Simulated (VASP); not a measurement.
# BaGa2H2 (P-3m1) in VASP: single point with r2SCAN

Aim: the single point of BaGa2H2 with r2SCAN.

All numbers are computed with VASP 6.6.1; they aren't measurements. Logs are shortened: lines on timing, memory, paths and dates and some standing lists are left out, and cuts for length are marked.

## 1. Starting point

Symmetry: P-3m1, No. 164, trigonal system. Conventional cell: a = 4.529 Å, b = 4.529 Å, c = 4.899 Å, α = 90.00°, β = 90.00°, γ = 120.00°. Around Ba (site symmetry -3m) lie 6 H at 2.68 Å. Ga (site symmetry 3m) is surrounded by 1 H at 1.69 Å. H (site symmetry 3m) is surrounded by 1 Ga at 1.69 Å.

## 2. Single point, r2SCAN

Contents of POSCAR:

```
BaGa2H2
1.0
    4.5285988553      0.0000000000      0.0000000000
   -2.2642994276      3.9218816522      0.0000000000
    0.0000000000      0.0000000000      4.8991000000
Ba Ga H
1 2 2
Direct
    0.0000000000      0.0000000000      0.0000000000
    0.3333333333      0.6666666667      0.4680000000
    0.6666666667      0.3333333333      0.5320000000
    0.3333333333      0.6666666667      0.1232000000
    0.6666666667      0.3333333333      0.8768000000
```

Contents of INCAR.step1:

```
ALGO = Normal
EDIFF = 1E-4
ENCUT = 520
GGA = PE
ISMEAR = 0
LASPH = True
LCHARG = False
LREAL = False
LWAVE = True
NBANDS = 27
NELM = 100
PREC = Accurate
SIGMA = 0.1
```

Contents of INCAR.step2:

```
ALGO = Normal
EDIFF = 1E-6
ENCUT = 520
ISIF = 2
ISMEAR = 0
ISTART = 1
LASPH = True
LCHARG = False
LMIXTAU = True
LREAL = False
LWAVE = False
METAGGA = R2SCAN
NBANDS = 27
NELM = 100
PREC = Accurate
SIGMA = 0.1
```

Contents of KPOINTS:

```
k-points
0
Gamma
  6 6 4
```

Potentials or basis: VASP PAW PBE potentials, release 64 (Ba_sv, Ga_d, H).

Command:

```bash
> cat potpaw_PBE.64/Ba_sv/POTCAR potpaw_PBE.64/Ga_d/POTCAR potpaw_PBE.64/H/POTCAR > POTCAR
> cp INCAR.step1 INCAR
> mpirun -np 1 vasp_std > vasp.out
> cp INCAR.step2 INCAR
> mpirun -np 1 vasp_std > vasp.out
```

OUTCAR:

```text
EDIFF = 1E-6
   ENCUT = 520
   ISIF = 2
   ISMEAR = 0
   ISTART = 1
   LASPH = True
   LREAL = False
   METAGGA = R2SCAN
   NELM = 100
   PREC = Accurate

 ion  position               nearest neighbor table
   1  0.000  0.000  0.000-   4 2.68   5 2.68   4 2.68   5 2.68   5 2.68   4 2.68   2 3.48   3 3.48
                             2 3.48   3 3.48   2 3.48   3 3.48   3 3.69   2 3.69   2 3.69   3 3.69
   2  0.333  0.667  0.468-   4 1.69   3 2.63   3 2.63   3 2.63   1 3.48   1 3.48   1 3.48   1 3.69
                             1 3.69   1 3.69
   3  0.667  0.333  0.532-   5 1.69   2 2.63   2 2.63   2 2.63   1 3.48   1 3.48   1 3.48   1 3.69
                             1 3.69   1 3.69
   4  0.333  0.667  0.123-   2 1.69   1 2.68   1 2.68   1 2.68
   5  0.667  0.333  0.877-   3 1.69   1 2.68   1 2.68   1 2.68

  LATTYP: Found a hexagonal cell.
 ALAT       =     4.5285988553
 C/A-ratio  =     1.0818136374

  Lattice vectors:

 A1 = (   4.5285988553,   0.0000000000,   0.0000000000)
 A2 = (  -2.2642994276,   3.9218816522,   0.0000000000)
 A3 = (   0.0000000000,   0.0000000000,   4.8991000000)

Analysis of symmetry for initial positions (statically):
=====================================================================
 Subroutine PRICEL returns:
 Original cell was already a primitive cell.

 Routine SETGRP: Setting up the symmetry group for a
 hexagonal supercell.

 Subroutine GETGRP returns: Found 12 space group operations
 (whereof 12 operations were pure point group operations)
 out of a pool of 24 trial point group operations.

The static configuration has the point symmetry D_3d.

Analysis of symmetry for dynamics (positions and initial velocities):
=====================================================================
 Subroutine PRICEL returns:
 Original cell was already a primitive cell.

 Routine SETGRP: Setting up the symmetry group for a
 hexagonal supercell.

 Subroutine GETGRP returns: Found 12 space group operations
 (whereof 12 operations were pure point group operations)
 out of a pool of 24 trial point group operations.

The dynamic configuration has the point symmetry D_3d.

 Subroutine INISYM returns: Found 12 space group operations
 (whereof 12 operations are pure point group operations),
 and found     1 'primitive' translations

----------------------------------------------------------------------------------------

                                     Primitive cell

  volume of cell :      87.0111

  direct lattice vectors                    reciprocal lattice vectors
     4.528598855  0.000000000  0.000000000     0.220818852  0.127489824  0.000000000
    -2.264299428  3.921881652  0.000000000     0.000000000  0.254979647  0.000000000
     0.000000000  0.000000000  4.899100000     0.000000000  0.000000000  0.204119124

  length of vectors
     4.528598855  4.528598855  4.899100000     0.254979647  0.254979647  0.204119124

  position of ions in fractional coordinates (direct lattice)
     0.000000000  0.000000000  0.000000000
     0.333333333  0.666666667  0.468000000
     0.666666667  0.333333333  0.532000000
     0.333333333  0.666666667  0.123200000
     0.666666667  0.333333333  0.876800000

  ion indices of the primitive-cell ions
   primitive index   ion index
                 1           1
                 2           2
                 3           3
                 4           4
                 5           5

----------------------------------------------------------------------------------------

 KPOINTS: k-points

Automatic generation of k-mesh.
 Grid dimensions read from file:
 generate k-points for:    6    6    4

 Generating k-lattice:

  Cartesian coordinates                     Fractional coordinates (reciprocal lattice)
     0.036803142  0.021248304  0.000000000     0.166666667  0.000000000  0.000000000
     0.000000000  0.042496608  0.000000000     0.000000000  0.166666667  0.000000000
     0.000000000  0.000000000  0.051029781     0.000000000  0.000000000  0.250000000

  Length of vectors
     0.042496608  0.042496608  0.051029781

  Shift w.r.t. Gamma in fractional coordinates (k-lattice)
     0.000000000  0.000000000  0.000000000

 Subroutine IBZKPT returns following result:
 ===========================================

 Found     24 irreducible k-points:

 Following reciprocal coordinates:
            Coordinates               Weight
  0.000000  0.000000  0.000000      1.000000
  0.166667  0.000000  0.000000      6.000000
  0.333333  0.000000  0.000000      6.000000
  0.500000  0.000000  0.000000      3.000000
  0.166667  0.166667  0.000000      6.000000
  0.333333  0.166667  0.000000     12.000000
[... 16 lines left out ...]
  0.333333  0.166667  0.500000     12.000000
  0.333333  0.333333  0.500000      2.000000
   k-points           NKPTS =     24   k-points in BZ     NKDIM =     24   number of bands    NBANDS=     27
   number of dos      NEDOS =    301   number of ions     NIONS =      5
   total plane-waves  NPLWV =  46656
   dimension x,y,z NGX =    36 NGY =   36 NGZ =   36
   dimension x,y,z NGXF=    72 NGYF=   72 NGZF=   72
   ions per type =               1   2   2
   NGX,Y,Z   is equivalent  to a cutoff of  13.22, 13.22, 12.22 a.u.
   NGXF,Y,Z  is equivalent  to a cutoff of  26.43, 26.43, 24.43 a.u.
 SYSTEM =  unknown system
   PREC   = accura    normal or accurate (medium, high low for compatibility)
   ISTART =      1    job   : 0-new  1-cont  2-samecut
   ICHARG =      0    charge: 1-file 2-atom 10-const
   ISPIN  =      1    spin polarized calculation?
   LNONCOLLINEAR =      F non collinear calculations
   LSORBIT =      F    spin-orbit coupling
   LASPH  =      T    aspherical Exc in radial PAW
   ENCUT  =  520.0 eV  38.22 Ry    6.18 a.u.   8.42  8.42  9.11*2*pi/ulx,y,z
   NELM   =    100;   NELMIN=  2; NELMDL=  0     # of ELM steps
   EDIFF  = 0.1E-05   stopping-criterion for ELM
   LREAL  =      F    real-space projection
   EDIFFG = 0.1E-04   stopping-criterion for IOM
   NSW    =      0    number of steps for IOM
   IBRION =     -1    ionic relax: 0-MD 1-quasi-New 2-CG
   NFREE  =      0    steps in history (QN), initial steepest desc. (CG)
   ISIF   =      2    stress and relaxation
   ISYM   =      2    0-nonsym 1-usesym 2-fastsym
   POTIM  = 0.5000    time-step for ionic-motion
   TEBEG  =    0.0;   TEEND  =   0.0 temperature during run
   PSTRESS=    0.0 pullay stress
   NELECT =      38.0000    total number of electrons
   NUPDOWN=      -1.0000    fix difference up-down
   EMIN   =  10.00;   EMAX   =-10.00  energy-range for DOS
   EFERMI =   0.00;   METHOD = LEGACY
   ISMEAR =     0;   SIGMA  =   0.10  broadening in eV -4-tet -1-fermi 0-gaus
   EFERMI_NEDOS =   21; number of points for ismear=-14 and -15
   IALGO  =     38    algorithm
   IMIX   =      4    mixing-type and parameters
     AMIX     =   0.40;   BMIX     =  1.00
     AMIX_MAG =   1.60;   BMIX_MAG =  1.00
  volume/ion in A,a.u.               =      17.40       117.44
  Fermi-wavevector in a.u.,A,eV,Ry     =   1.242065  2.347163 20.990070  1.542727
  Thomas-Fermi vector in A             =   2.376436
   LORBIT       =      0    0 simple, 1 ext, 2 COOP (PROOUT), +10 PAW based schemes
   METAGGA = R2SCAN    functional components
   LHFCALC =     F    Hartree Fock is set to
   AEXX    =    0.0000 exact exchange contribution
   IVDW    =     0    specifies the selected vdW correction
   LEPSILON=     F    determine dielectric tensor
   LRPA    =     F    only Hartree local field effects (RPA)
 non-spin polarized calculation
 Gauss-broadening in eV      SIGMA  =   0.10
  energy-cutoff  :      520.00
  volume of cell :       87.01
 maximum number of plane-waves:      2376
 NGX is ok and might be reduce to    36
   NGX = 17   NGY = 17   NGZ = 19

 number of electron      37.9999986 magnetization

 Free energy of the ion-electron system (eV)
  ---------------------------------------------------
  ext. energy  EPLUGINS =         0.00000000
  ---------------------------------------------------
  free energy    TOTEN  =       -58.88616229 eV

  energy without entropy =      -58.88499979  energy(sigma->0) =      -58.88558104

 E-fermi :   3.6554     XC(G=0): -10.4056

 val. band max:        3.6221878501   @ k =   0.5000   0.0000   0.0000
 cond. band min:       3.9786271587   @ k =   0.0000   0.0000   0.5000
 fundamental gap:      0.3564393086
 Fermi energy:         3.6554103532

 k-point     1 :       0.0000    0.0000    0.0000
  band No.  band energies     occupation
      1     -25.2498      2.00000
      2     -11.6059      2.00000
      3     -11.4713      2.00000
      4     -11.4713      2.00000
      5     -11.4664      2.00000
      6     -11.4664      2.00000
[... 19 lines left out ...]
     26       8.1676      0.00000
     27       8.1677      0.00000

 k-point     2 :       0.1667    0.0000    0.0000
  band No.  band energies     occupation
      1     -25.2416      2.00000
      2     -11.6041      2.00000
      3     -11.5154      2.00000
      4     -11.5068      2.00000
      5     -11.4606      2.00000
      6     -11.4544      2.00000
[... 19 lines left out ...]
     26       8.7191      0.00000
     27       9.5940      0.00000

 k-point     3 :       0.3333    0.0000    0.0000
  band No.  band energies     occupation
      1     -25.2251      2.00000
      2     -11.6010      2.00000
      3     -11.5659      2.00000
      4     -11.5425      2.00000
      5     -11.4710      2.00000
      6     -11.4470      2.00000
[... 594 lines left out ...]
      1     -25.2118      2.00000
      2     -11.6090      2.00000
      3     -11.5646      2.00000
      4     -11.5518      2.00000
      5     -11.4918      2.00000
      6     -11.4310      2.00000
[... 19 lines left out ...]
     26      10.0368      0.00000
     27      10.6524      0.00000

 k-point    24 :       0.3333    0.3333    0.5000
  band No.  band energies     occupation
      1     -25.2078      2.00000
      2     -11.6278      2.00000
      3     -11.5576      2.00000
      4     -11.5576      2.00000
      5     -11.4822      2.00000
      6     -11.4119      2.00000
[... 19 lines left out ...]
     26       9.9089      0.00000
     27       9.9089      0.00000

------------------------ aborting loop because EDIFF is reached ----------------------------------------

  FORCE on cell =-STRESS in cart. coord.  units (eV):
  Direction    XX          YY          ZZ          XY          YZ          ZX
  --------------------------------------------------------------------------------------
  -------------------------------------------------------------------------------------
  Total        0.1385821      0.1385821      0.1665704      0.0000000      0.0000000      0.0000000
  in kB        2.5517786      2.5517786      3.0671410      0.0000000      0.0000000      0.0000000
  external PRESSURE =       2.7235661 kB  Pullay stress =       0.0000000 kB

 VOLUME and BASIS-vectors are now :
 -----------------------------------------------------------------------------
  energy-cutoff  :      520.00
  volume of cell :       87.01
      direct lattice vectors                 reciprocal lattice vectors
     4.528598855  0.000000000  0.000000000     0.220818852  0.127489824  0.000000000
    -2.264299428  3.921881652  0.000000000     0.000000000  0.254979647  0.000000000
     0.000000000  0.000000000  4.899100000     0.000000000  0.000000000  0.204119124

 POSITION                                       TOTAL-FORCE (eV/Angst)
 -----------------------------------------------------------------------------------
      0.00000      0.00000      0.00000        -0.000000      0.000000      0.000000
     -0.00000      2.61459      2.29278         0.000000     -0.000000     -0.116460
      2.26430      1.30729      2.60632        -0.000000      0.000000      0.116460
     -0.00000      2.61459      0.60357        -0.000000      0.000000      0.141052
      2.26430      1.30729      4.29553        -0.000000      0.000000     -0.141052
 -----------------------------------------------------------------------------------
    total drift:                               -0.000000      0.000000      0.000000

  FREE ENERGIE OF THE ION-ELECTRON SYSTEM (eV)
  ---------------------------------------------------
  free  energy   TOTEN  =       -58.8861622917 eV

  energy  without entropy=      -58.8849997947  energy(sigma->0) =      -58.88558104
```

Wall time 1.9 min (1 thread of Intel Xeon Platinum 8488C (Sapphire Rapids), shared host); peak memory 0.24 GiB.

Results:

```
Free energy            : -58.8862 eV
Pressure               : 0.3 GPa
Largest force          : 0.141 eV/Å
Band gap on the k mesh : none (metal or under the smearing width)
```

Forces on the atoms (eV/Å):
```
Ba   0.000  0.000  0.000
Ga   0.000  0.000 -0.116
Ga   0.000  0.000  0.116
H    0.000  0.000  0.141
H    0.000  0.000 -0.141
```

Caveat: the PAW data sets were made with another functional, which shifts forces and pressure a little.
